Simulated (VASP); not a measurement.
Here is a VASP 6.6.1 calculation.

INCAR

```
PREC = Accurate
ENCUT = 600
EDIFF = 1E-7
ISMEAR = 0
SIGMA = 0.03
LREAL = F
LASPH = T
NELM = 80
ALGO = Normal
ISIF = 3
LWAVE = F
LCHARG = F
GGA = PE
IVDW = 12
IBRION = 2
NSW = 90
EDIFFG = -0.005
KPAR = 4
```

Contents of KPOINTS:

```
regular mesh
0
Gamma
  6 6 3
```

Contents of POSCAR:

```
Cs3Bi2Br9                               
1.0
    7.9696910773      0.0000000000      0.0000000000
   -3.9848455386      6.9019549333      0.0000000000
    0.0000000000      0.0000000000      9.8752124202
  Cs              Bi              Br            
     3     2     9
Direct
     0.6666666667000030    0.3333333332999970    0.6651401462510745
     0.3333333332999970    0.6666666667000030    0.3348598537489254
     0.0000000000000000    0.0000000000000000    0.0000000000000000
     0.6666666667000030    0.3333333332999970    0.1921204968433299
     0.3333333332999970    0.6666666667000030    0.8078795031566701
     0.5000000000000000    0.5000000000000000    0.0000000000000000
     0.5000000000000000    0.0000000000000000    0.0000000000000000
     0.0000000000000000    0.5000000000000000    0.0000000000000000
     0.3289263661332285    0.1644631830666178    0.3399801137554401
     0.8355368169333822    0.1644631830666178    0.3399801137554401
     0.8355368169333822    0.6710736338667712    0.3399801137554401
     0.1644631830666178    0.3289263661332285    0.6600198862445601
     0.1644631830666178    0.8355368169333822    0.6600198862445601
     0.6710736338667713    0.8355368169333822    0.6600198862445601
```

Potentials or basis: VASP PAW PBE potentials, release 64 (Cs_sv, Bi_d, Br).

Command:

```console
$ cat potpaw_PBE.64/Cs_sv/POTCAR potpaw_PBE.64/Bi_d/POTCAR potpaw_PBE.64/Br/POTCAR > POTCAR
$ mpirun -np 4 vasp_std > vasp.out
```

(1) Estimate the relaxed volume.

(2) Estimate the relaxed cell.

Answers

(1) 38.87 Å³/atom.

(2) a = 7.973 Å, b = 7.973 Å, c = 9.883 Å, α = 90.00°, β = 90.00°, γ = 120.00°.

Cost: the PBE+D3(BJ) cell relaxation behind this (14 atoms in its input) took 22 min (wall time) on 4 MPI ranks of AMD EPYC 9R45 (Zen 5). The host was shared with other jobs.
